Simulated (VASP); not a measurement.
# PbC2: what each functional gives, and what it costs

How does the gap of PbC2 depend on the functional? The levels: PBE, LDA, PBEsol, r2SCAN, TB-mBJ, HSE06, BLYP, TPSS, r2SCAN-EpsX, r2SCAN50, PBE-EpsX, PBE + SOC, r2SCAN + SOC and HSE06 + SOC. The cell is invented: it takes the structure of a Materials Project entry for CaC2 (space group 139 there), with some of its atoms replaced by other elements, volume scaled by an estimate. It may not be a known or stable phase. LASPH is on for some levels and off for others; the table marks which.

Program: VASP 6.6.1. Level of theory: PBE; plane waves and PAW (Pb_d, C), in the first sound run; inputs show where later runs differ. Results are calculated unless marked as measured.

Most raw output is cut from this account.

## Step 1: The starting structure

Before any relaxation, the start is as follows. The structure is tetragonal, space group I4/mmm (No. 139). Conventional cell: a = 4.111 Å, b = 4.111 Å, c = 6.806 Å, α = 90.00°, β = 90.00°, γ = 90.00°. Nearest to Pb lie 2 C at 2.74 Å. Nearest to C lie 1 C at 1.33 Å and 1 Pb at 2.74 Å. It derives from CaC2. it takes the structure of a Materials Project entry for CaC2 (space group 139 there), with some of its atoms replaced by other elements, volume scaled by an estimate. Farther neighbours are not listed.

Structure file:

```cif
data_structure
_symmetry_space_group_name_H-M 'I4/mmm'
_symmetry_Int_Tables_number 139
_cell_length_a 4.1111
_cell_length_b 4.1111
_cell_length_c 6.8057
_cell_angle_alpha 90.000
_cell_angle_beta 90.000
_cell_angle_gamma 90.000
_cell_volume 115.03
loop_
_atom_site_label
_atom_site_type_symbol
_atom_site_symmetry_multiplicity
_atom_site_Wyckoff_symbol
_atom_site_fract_x
_atom_site_fract_y
_atom_site_fract_z
_atom_site_occupancy
Pb1 Pb 2 a 0.00000 0.00000 0.00000 1
C1 C 4 e 0.50000 0.50000 0.09789 1
```

## Step 2: Relaxation of the start cell

Properties are meant for the cell that this level of theory prefers, so cell and atoms are relaxed first (ISIF = 3) until forces and stress are small; EDIFFG sets the threshold. PBE, the usual starting point, adds the gradient of the density.

File INCAR:

```
SYSTEM = PbC2
PREC = Accurate
ENCUT = 520
EDIFF = 1E-06
NELM = 100
ISMEAR = -1
SIGMA = 0.05
LREAL = .FALSE.
ALGO = Normal
GGA = PE
LORBIT = 11
LWAVE = .FALSE.
LCHARG = .FALSE.
KPAR = 4
IBRION = 2
NSW = 60
ISIF = 3
EDIFFG = -0.01
```

File POSCAR:

```
PbC2
1.0
   -2.0555660000      2.0555660000      3.4028610000
    2.0555660000     -2.0555660000      3.4028610000
    2.0555660000      2.0555660000     -3.4028610000
Pb C
1 2
Direct
    0.0000000000      0.0000000000      0.0000000000
    0.5978927200      0.5978927200      0.0000000000
    0.4021072800      0.4021072800      0.0000000000
```

File KPOINTS:

```
Automatic mesh
0
Gamma
9 9 9
0 0 0
```

PAW data sets: Pb_d and C (PBE family, release 64).

Launch:

```
> mpirun -np 4 vasp_std
```

Run time: 54 s. Hardware: 4 MPI ranks of Intel Xeon 6975P-C (Granite Rapids), shared host; peak memory 0.99 GiB.

The gap is read on the k-mesh alone, so it is an upper bound where the band edges lie off the mesh. The run keeps the 16 symmetry operations of its start, so it cannot find a distortion of lower symmetry.

Step by step:

```csv
step,energy less that of the first step (eV),largest force (eV/Å),pressure (GPa),volume (Å³)
1,0.0000,3.6872,-4.03,57.51
2,11.1376,88.4981,81.18,53.46
3,0.0359,4.1535,-4.31,57.34
4,-0.0386,3.1524,-2.98,57.16
5,-0.1162,0.5832,1.73,56.63
6,-0.1194,0.2130,0.76,56.73
7,-0.1195,0.0875,0.90,56.71
8,-0.1227,0.1003,0.29,57.42
9,-0.1227,0.1236,0.24,57.51
10,-0.1181,0.7729,-1.07,57.86
11,-0.1228,0.0046,0.03,57.56
```

```csv
"conventional cell, symmetrised",before,after,change
a (Å),4.111,4.128,+0.4 %
b (Å),4.111,4.128,+0.4 %
c (Å),6.806,6.755,-0.8 %
volume (Å³/atom),19.17,19.19,+0.1 %
```

The atoms that moved most (Å, as changes of fractional coordinates times the final cell):

```csv
atom,dx,dy,dz,length
C2,0.000,0.000,-0.026,0.026
C3,0.000,0.000,0.026,0.026
```

Final coordinates:

```xyz
3
Lattice="-2.0642 2.0642 3.3773 2.0642 -2.0642 3.3773 2.0642 2.0642 -3.3773" Properties=species:S:1:pos:R:3 pbc="T T T"
Pb    0.0000    0.0000    0.0000
C     0.0000    0.0000    4.0125
C     0.0000    0.0000    2.7421
```

This step gave:

```
electrons                       : 22
bands                           : 15
irreducible k-points            : 75
symmetry operations             : 16
free energy (TOTEN)             : -18.36 eV
Fermi energy                    : 4.662 eV
pressure                        : 0.03181 GPa
metallic                        : no
valence top at k                : -0.1111, 0.1111, 0.1111
conduction bottom at k          : 0.4444, 0, 0
least direct gap at k           : -0.1111, 0.1111, 0.1111
SCF cycles over all ionic steps : 85
gap on the k-mesh               : 1.893 eV
least direct gap on the k-mesh  : 2.688 eV
```

It ends with a largest force of 0.005 eV/Å and a pressure of 0.03 GPa.

## Step 3: Bands with PBE, k 5×5×5

Levels along the symmetry lines show where the bands peak and cross; KPOINTS_OPT computes them in the converged potential.

File INCAR:

```
SYSTEM = PbC2
PREC = Accurate
ENCUT = 520
EDIFF = 1E-06
NELM = 100
ISMEAR = 0
SIGMA = 0.02
LREAL = .FALSE.
ALGO = Normal
GGA = PE
LORBIT = 11
LWAVE = .FALSE.
LCHARG = .FALSE.
KPAR = 4
```

File POSCAR:

```
PbC2
1.0
   -2.0641848795      2.0641848795      3.3773085415
    2.0641848795     -2.0641848795      3.3773085415
    2.0641848795      2.0641848795     -3.3773085415
Pb C
1 2
Direct
    0.0000000000      0.0000000000      0.0000000000
    0.5940435273      0.5940435273      0.0000000000
    0.4059564727      0.4059564727      0.0000000000
```

File KPOINTS:

```
Automatic mesh
0
Gamma
5 5 5
0 0 0
```

File KPOINTS_OPT:

```
Line mode
16
Line-mode
Reciprocal
  0.00000000   0.00000000   0.00000000 GAMMA
  0.00000000   0.00000000   0.50000000 X

  0.00000000   0.00000000   0.50000000 X
 -0.18677800   0.18677800   0.50000000 Y

 -0.18677800   0.18677800   0.50000000 Y
 -0.34338900   0.34338900   0.34338900 S

 -0.34338900   0.34338900   0.34338900 S
  0.00000000   0.00000000   0.00000000 GAMMA

  0.00000000   0.00000000   0.00000000 GAMMA
  0.50000000   0.50000000  -0.50000000 Z

  0.50000000   0.50000000  -0.50000000 Z
  0.34338900   0.65661100  -0.34338900 S1

  0.34338900   0.65661100  -0.34338900 S1
  0.00000000   0.50000000   0.00000000 N

  0.00000000   0.50000000   0.00000000 N
  0.25000000   0.25000000   0.25000000 P

  0.25000000   0.25000000   0.25000000 P
  0.50000000   0.50000000  -0.18677800 Y1

  0.50000000   0.50000000  -0.18677800 Y1
  0.50000000   0.50000000  -0.50000000 Z

  0.00000000   0.00000000   0.50000000 X
  0.25000000   0.25000000   0.25000000 P
```

Launch:

```
> mpirun -np 4 vasp_std
```

Elapsed: 13 s, on 4 MPI ranks; peak memory 0.84 GiB; 49 s of CPU time.

Spin-orbit coupling is off here; with elements this heavy it splits and shifts levels by tenths of an eV or more.

Numbers from this step:

```yaml
scf_cycles: 14
irreducible_k_points: 18
fermi_energy: 3.727 eV
pressure: 0.04629 GPa
least_gap_on_mesh_and_path: 1.808 eV
least_direct_gap_on_mesh_and_path: 2.464 eV
valence_top_at_k: -0.1374, 0.1374, 0.1374
conduction_bottom_at_k: 0, 0.5, 0
least_direct_gap_at_k: -0.1602, 0.1602, 0.1602
```

Electronic bands along the path, in eV, zero at the valence-band top; v1 is the highest filled band, c1 the lowest empty one:

```csv
point,v4,v3,v2,v1,c1,c2
Γ,-3.76,-2.41,-2.41,-0.13,3.83,3.85
0.47 of the way,-4.18,-2.86,-1.85,-0.41,2.94,3.05
X,-4.71,-4.58,-3.41,-0.47,2.20,4.77
0.53 of the way,-4.88,-4.46,-2.92,-0.46,2.34,4.17
Y,-5.23,-4.19,-2.06,-0.53,2.71,3.33
0.53 of the way,-5.54,-3.44,-1.54,-0.92,3.15,3.18
S,-5.63,-2.63,-2.03,-0.98,3.36,3.37
0.47 of the way,-4.41,-2.08,-1.86,-0.13,2.39,2.47
Γ,-3.76,-2.41,-2.41,-0.13,3.83,3.85
0.47 of the way,-3.47,-2.78,-2.78,-2.06,4.14,4.14
Z,-6.19,-3.19,-3.19,-0.62,5.20,5.67
0.53 of the way,-6.03,-3.01,-2.80,-0.73,4.29,4.43
S1,-5.63,-2.63,-2.03,-0.98,3.36,3.37
0.53 of the way,-4.65,-2.29,-1.84,-1.29,2.41,3.22
N,-3.51,-2.97,-2.12,-0.84,1.81,2.95
0.47 of the way,-3.52,-3.40,-2.44,-2.20,2.86,3.42
P,-4.06,-4.06,-3.08,-2.40,3.32,3.32
0.47 of the way,-4.33,-4.18,-3.24,-1.25,2.66,4.17
Y1,-5.23,-4.19,-2.06,-0.53,2.71,3.33
0.47 of the way,-5.87,-3.58,-1.96,-0.83,3.81,3.95
Z,-6.19,-3.19,-3.19,-0.62,5.20,5.67
jump to X,-4.71,-4.58,-3.41,-0.47,2.20,4.77
0.47 of the way,-4.46,-4.19,-3.60,-1.13,2.49,4.30
P,-4.06,-4.06,-3.08,-2.40,3.32,3.32
```

Of the projections kept (Pb, C), the largest for each band there; the rest of the weight can lie on other orbitals:

```csv
point,v4,v3,v2,v1,c1,c2
Γ,C 0.97,C 0.90,C 0.90,C 0.69,Pb 0.95,C 0.91
X,C 0.89,C 0.70,C 0.77,C 0.84,C 0.83,Pb 0.61
Y,C 0.85,C 0.73,C 0.83,C 0.82,C 0.77,Pb 0.77
S,C 0.83,C 0.89,C 0.62,C 0.93,Pb 0.60,C 0.69
Γ,C 0.97,C 0.90,C 0.90,C 0.69,Pb 0.95,C 0.91
Z,C 0.80,C 0.83,C 0.83,C 0.96,Pb 0.50,Pb 0.72
```

The gap is 1.81 eV, indirect.

## Step 4: Bands with LDA, k 5×5×5

This step: LDA; plane waves and PAW (Pb_d, C); invented cell (VASP 6.6.1).

LDA, the lowest rung, knows the local density alone.

INCAR: that of step 3 with these lines changed.

```diff
@@ -9,3 +9,3 @@
 ALGO = Normal
-GGA = PE
+GGA = CA
 LORBIT = 11
```

POSCAR is that of step 3.

KPOINTS is that of step 3.

KPOINTS_OPT is that of step 3.

Launch:

```
> mpirun -np 4 vasp_std
```

It took 12 s on 4 MPI ranks; peak memory 0.72 GiB.

The PAW data sets were made with PBE, though LDA sets exist; this is a small mismatch. At this level the cell is under a tension of 4.9 GPa, so at these settings it is away from equilibrium.

Numbers from this step:

```
free energy (TOTEN)               : -20.31 eV
Fermi energy                      : 3.46 eV
pressure                          : -4.852 GPa
least gap on mesh and path        : 1.685 eV
least direct gap on mesh and path : 2.386 eV
valence top at k                  : -0.1145, 0.1145, 0.1145
```

Electronic bands along the path, in eV, zero at the valence-band top; v1 is the highest filled band, c1 the lowest empty one:

```csv
point,v4,v3,v2,v1,c1,c2
Γ,-3.57,-2.45,-2.45,-0.11,3.68,3.78
0.47 of the way,-4.02,-2.91,-1.88,-0.44,2.84,2.94
X,-4.68,-4.58,-3.49,-0.47,2.08,4.63
0.53 of the way,-4.76,-4.56,-2.98,-0.47,2.24,4.04
Y,-5.14,-4.28,-2.10,-0.56,2.64,3.21
0.53 of the way,-5.46,-3.52,-1.57,-0.97,3.03,3.13
S,-5.56,-2.68,-2.09,-1.01,3.26,3.33
0.47 of the way,-4.27,-2.11,-1.91,-0.16,2.31,2.38
Γ,-3.57,-2.45,-2.45,-0.11,3.68,3.78
0.47 of the way,-3.37,-2.83,-2.83,-2.05,4.05,4.05
Z,-6.14,-3.25,-3.25,-0.63,5.18,5.52
0.53 of the way,-5.97,-3.07,-2.86,-0.74,4.25,4.28
S1,-5.56,-2.68,-2.09,-1.01,3.26,3.33
0.53 of the way,-4.58,-2.33,-1.86,-1.34,2.31,3.14
N,-3.36,-3.06,-2.15,-0.87,1.69,2.81
0.47 of the way,-3.48,-3.40,-2.48,-2.22,2.76,3.31
P,-4.15,-4.15,-2.92,-2.44,3.22,3.22
0.47 of the way,-4.42,-4.07,-3.32,-1.25,2.56,4.05
Y1,-5.14,-4.28,-2.10,-0.56,2.64,3.21
0.47 of the way,-5.81,-3.65,-2.00,-0.86,3.77,3.83
Z,-6.14,-3.25,-3.25,-0.63,5.18,5.52
jump to X,-4.68,-4.58,-3.49,-0.47,2.08,4.63
0.47 of the way,-4.55,-4.08,-3.68,-1.13,2.38,4.18
P,-4.15,-4.15,-2.92,-2.44,3.22,3.22
```

Of the projections kept (Pb, C), the largest for each band there; the rest of the weight can lie on other orbitals:

```csv
point,v4,v3,v2,v1,c1,c2
Γ,C 0.97,C 0.90,C 0.90,C 0.69,Pb 0.95,C 0.91
X,C 0.70,C 0.88,C 0.77,C 0.84,C 0.83,Pb 0.60
Y,C 0.84,C 0.73,C 0.82,C 0.83,C 0.78,Pb 0.76
S,C 0.81,C 0.89,C 0.62,C 0.93,Pb 0.58,C 0.70
Γ,C 0.97,C 0.90,C 0.90,C 0.69,Pb 0.95,C 0.91
Z,C 0.79,C 0.83,C 0.83,C 0.96,C 0.52,Pb 0.72
```

Force by atom:

```csv
atom,x (eV/Å),y (eV/Å),z (eV/Å),size
Pb1,0.000,0.000,0.000,0.000
C2,0.000,0.000,-0.375,0.375
C3,0.000,0.000,0.375,0.375
```

The gap is 1.69 eV, indirect. Against PBE that is -0.12 eV; the cost is about the same.

## Step 5: Bands with PBEsol, k 5×5×5

This step: PBEsol; plane waves and PAW (Pb_d, C); invented cell (VASP 6.6.1).

PBEsol restores the gradient expansion of exchange and is tuned for the cells of solids.

INCAR: that of step 4 with these lines changed.

```diff
@@ -9,3 +9,3 @@
 ALGO = Normal
-GGA = CA
+GGA = PS
 LORBIT = 11
```

POSCAR is that of step 4.

KPOINTS is that of step 4.

KPOINTS_OPT is that of step 4.

Launch:

```
> mpirun -np 4 vasp_std
```

The job ended after 13 s (4 MPI ranks; peak memory 0.82 GiB).

The PAW data sets were made with PBE, which is usual practice but a small mismatch for other functionals. At this level the cell is under a tension of 2.6 GPa, so at these settings it is away from equilibrium.

The electronic bands at the labelled points (eV, zero at the valence-band top; v1 is the highest filled band, c1 the lowest empty one):

```csv
point,v4,v3,v2,v1,c1,c2
Γ,-3.70,-2.46,-2.46,-0.12,3.74,3.79
0.47 of the way,-4.14,-2.91,-1.89,-0.42,2.85,2.97
X,-4.69,-4.67,-3.48,-0.45,2.09,4.70
0.53 of the way,-4.86,-4.55,-2.98,-0.45,2.24,4.10
Y,-5.23,-4.27,-2.10,-0.53,2.63,3.26
0.53 of the way,-5.54,-3.51,-1.57,-0.94,3.07,3.12
S,-5.64,-2.69,-2.08,-0.99,3.29,3.32
0.47 of the way,-4.38,-2.12,-1.90,-0.15,2.32,2.40
Γ,-3.70,-2.46,-2.46,-0.12,3.74,3.79
0.47 of the way,-3.45,-2.83,-2.83,-2.07,4.08,4.08
Z,-6.22,-3.25,-3.25,-0.61,5.16,5.53
0.53 of the way,-6.04,-3.07,-2.85,-0.72,4.24,4.33
S1,-5.64,-2.69,-2.08,-0.99,3.29,3.32
0.53 of the way,-4.65,-2.33,-1.86,-1.34,2.34,3.15
N,-3.47,-3.02,-2.17,-0.87,1.72,2.86
0.47 of the way,-3.50,-3.47,-2.47,-2.24,2.78,3.34
P,-4.14,-4.14,-3.03,-2.42,3.24,3.24
0.47 of the way,-4.42,-4.16,-3.31,-1.25,2.56,4.09
Y1,-5.23,-4.27,-2.10,-0.53,2.63,3.26
0.47 of the way,-5.89,-3.64,-2.00,-0.83,3.76,3.88
Z,-6.22,-3.25,-3.25,-0.61,5.16,5.53
jump to X,-4.69,-4.67,-3.48,-0.45,2.09,4.70
0.47 of the way,-4.54,-4.17,-3.67,-1.13,2.39,4.22
P,-4.14,-4.14,-3.03,-2.42,3.24,3.24
```

Of the projections kept (Pb, C), the largest for each band there; the rest of the weight can lie on other orbitals:

```csv
point,v4,v3,v2,v1,c1,c2
Γ,C 0.97,C 0.90,C 0.90,C 0.69,Pb 0.95,C 0.91
X,C 0.89,C 0.70,C 0.77,C 0.84,C 0.83,Pb 0.60
Y,C 0.85,C 0.73,C 0.82,C 0.82,C 0.78,Pb 0.76
S,C 0.82,C 0.89,C 0.62,C 0.93,Pb 0.58,C 0.70
Γ,C 0.97,C 0.90,C 0.90,C 0.69,Pb 0.95,C 0.91
Z,C 0.80,C 0.83,C 0.83,C 0.96,C 0.51,Pb 1.00
```

The gap is 1.72 eV, indirect. Against PBE that is -0.09 eV; the cost is about the same.

## Step 6: Bands with r2SCAN, k 5×5×5

This step: r2SCAN; plane waves and PAW (Pb_d, C); invented cell (VASP 6.6.1).

r2SCAN adds the kinetic-energy density, costs more than a GGA and is run with LASPH.

INCAR: that of step 5 with these lines changed.

```diff
@@ -9,3 +9,4 @@
 ALGO = Normal
-GGA = PS
+METAGGA = R2SCAN
+LASPH = .TRUE.
 LORBIT = 11
```

POSCAR is that of step 5.

KPOINTS is that of step 5.

KPOINTS_OPT is that of step 5.

Launch:

```
> mpirun -np 4 vasp_std
```

Run time: 44 s. Hardware: 4 MPI ranks; peak memory 0.87 GiB; 2.9 min of CPU time.

Electronic bands along the path, in eV, zero at the valence-band top; v1 is the highest filled band, c1 the lowest empty one:

```csv
point,v4,v3,v2,v1,c1,c2
Γ,-4.11,-2.44,-2.44,-0.19,4.18,4.18
0.47 of the way,-4.53,-2.90,-1.89,-0.43,3.21,3.39
X,-5.06,-4.67,-3.47,-0.55,2.42,5.23
0.53 of the way,-5.23,-4.55,-2.96,-0.53,2.58,4.59
Y,-5.58,-4.27,-2.09,-0.57,2.97,3.68
0.53 of the way,-5.88,-3.50,-1.56,-0.97,3.47,3.47
S,-5.98,-2.68,-2.01,-1.07,3.68,3.71
0.47 of the way,-4.75,-2.11,-1.92,-0.09,2.66,2.76
Γ,-4.11,-2.44,-2.44,-0.19,4.18,4.18
0.47 of the way,-3.67,-2.82,-2.82,-2.22,4.51,4.51
Z,-6.54,-3.25,-3.25,-0.73,5.62,6.10
0.53 of the way,-6.37,-3.07,-2.82,-0.83,4.65,4.83
S1,-5.98,-2.68,-2.01,-1.07,3.68,3.71
0.53 of the way,-4.94,-2.33,-1.95,-1.25,2.70,3.51
N,-3.79,-3.09,-2.16,-0.80,2.08,3.28
0.47 of the way,-3.78,-3.47,-2.55,-2.21,3.15,3.76
P,-4.14,-4.14,-3.31,-2.54,3.64,3.64
0.47 of the way,-4.46,-4.41,-3.29,-1.35,2.91,4.57
Y1,-5.58,-4.27,-2.09,-0.57,2.97,3.68
0.47 of the way,-6.22,-3.64,-1.96,-0.93,4.13,4.32
Z,-6.54,-3.25,-3.25,-0.73,5.62,6.10
jump to X,-5.06,-4.67,-3.47,-0.55,2.42,5.23
0.47 of the way,-4.54,-4.48,-3.66,-1.23,2.74,4.71
P,-4.14,-4.14,-3.31,-2.54,3.64,3.64
```

Of the projections kept (Pb, C), the largest for each band there; the rest of the weight can lie on other orbitals:

```csv
point,v4,v3,v2,v1,c1,c2
Γ,C 0.97,C 0.90,C 0.90,C 0.68,C 0.91,C 0.91
X,C 0.90,C 0.71,C 0.78,C 0.83,C 0.83,Pb 0.63
Y,C 0.86,C 0.74,C 0.84,C 0.81,C 0.77,Pb 0.79
S,C 0.84,C 0.89,C 0.62,C 0.92,C 0.68,Pb 0.62
Γ,C 0.97,C 0.90,C 0.90,C 0.68,C 0.91,C 0.91
Z,C 0.82,C 0.83,C 0.83,C 0.96,Pb 0.51,Pb 1.00
```

The gap is 2.08 eV, indirect. Against PBE that is +0.27 eV; this run took 3.4 times the core time.

## Step 7: Bands with TB-mBJ, k 5×5×5

This step: TB-mBJ; plane waves and PAW (Pb_d, C); invented cell (VASP 6.6.1).

TB-mBJ is a local potential fitted to gaps: it costs far less than a hybrid but gives no energy.

INCAR: that of step 6 with these lines changed.

```diff
@@ -4,3 +4,3 @@
 EDIFF = 1E-06
-NELM = 100
+NELM = 150
 ISMEAR = 0
@@ -9,3 +9,3 @@
 ALGO = Normal
-METAGGA = R2SCAN
+METAGGA = MBJ
 LASPH = .TRUE.
```

POSCAR is that of step 6.

KPOINTS is that of step 6.

KPOINTS_OPT is that of step 6.

Launch:

```
> mpirun -np 4 vasp_std
```

Run time: 25 s. Hardware: 4 MPI ranks; peak memory 0.88 GiB.

This functional is a potential without an energy, so its energies, forces and stress mean nothing and are not read.

Electronic bands along the path, in eV, zero at the valence-band top; v1 is the highest filled band, c1 the lowest empty one:

```csv
point,v4,v3,v2,v1,c1,c2
Γ,-4.24,-2.20,-2.20,-0.46,4.41,4.41
0.47 of the way,-4.61,-2.61,-1.81,-0.49,3.56,3.60
X,-5.07,-4.22,-3.14,-0.94,2.85,5.48
0.53 of the way,-5.21,-4.11,-2.70,-0.87,2.96,4.88
Y,-5.50,-3.86,-2.03,-0.75,3.30,3.89
0.53 of the way,-5.76,-3.14,-1.60,-1.03,3.67,3.76
S,-5.84,-2.40,-1.68,-1.46,3.95,3.96
0.47 of the way,-4.79,-1.98,-1.87,0.00,2.97,3.01
Γ,-4.24,-2.20,-2.20,-0.46,4.41,4.41
0.47 of the way,-3.55,-2.54,-2.54,-2.49,4.75,4.75
Z,-6.34,-2.94,-2.94,-1.23,5.84,6.45
0.53 of the way,-6.19,-2.77,-2.50,-1.30,4.89,5.17
S1,-5.84,-2.40,-1.68,-1.46,3.95,3.96
0.53 of the way,-4.87,-2.19,-2.07,-0.92,2.92,3.74
N,-3.79,-3.21,-1.91,-0.49,2.34,3.54
0.47 of the way,-3.75,-3.30,-2.58,-1.87,3.42,4.08
P,-3.74,-3.74,-3.26,-2.80,3.99,3.99
0.47 of the way,-4.44,-3.99,-3.01,-1.58,3.27,4.92
Y1,-5.50,-3.86,-2.03,-0.75,3.30,3.89
0.47 of the way,-6.05,-3.29,-1.69,-1.36,4.39,4.52
Z,-6.34,-2.94,-2.94,-1.23,5.84,6.45
jump to X,-5.07,-4.22,-3.14,-0.94,2.85,5.48
0.47 of the way,-4.48,-4.10,-3.31,-1.53,3.14,5.07
P,-3.74,-3.74,-3.26,-2.80,3.99,3.99
```

Of the projections kept (Pb, C), the largest for each band there; the rest of the weight can lie on other orbitals:

```csv
point,v4,v3,v2,v1,c1,c2
Γ,C 0.97,C 0.90,C 0.90,C 0.67,C 0.90,C 0.90
X,C 0.91,C 0.72,C 0.78,C 0.81,C 0.83,Pb 0.79
Y,C 0.88,C 0.75,C 0.89,C 0.77,C 0.75,Pb 0.80
S,C 0.86,C 0.89,C 0.65,C 0.90,C 0.66,Pb 0.65
Γ,C 0.97,C 0.90,C 0.90,C 0.67,C 0.90,C 0.90
Z,C 0.84,C 0.84,C 0.84,C 0.96,Pb 0.54,Pb 0.75
```

The gap is 2.34 eV, indirect. Against PBE that is +0.53 eV; this run took 2.0 times the core time.

(Part 1 of 3 ends here.)

[Lines on the potential files, build, host, timing and source positions are cut from VASP's logs without a mark.]

[Logs are printed without paths, hosts, clocks, repeated set-up lines and the standing remarks that a program may print on its own settings, such as how far it seeks lower states.]

[Hosts, paths, dates, database ids (printed as entryN), source tags and the programs' standing remarks are cut or masked in the printed files.]

[A measured line is paired with the nearest computed mode of its activity, which favours agreement.]

[In band tables of VASP the shares of atoms and orbitals are scaled to a sum of 1 inside the atoms' spheres.]
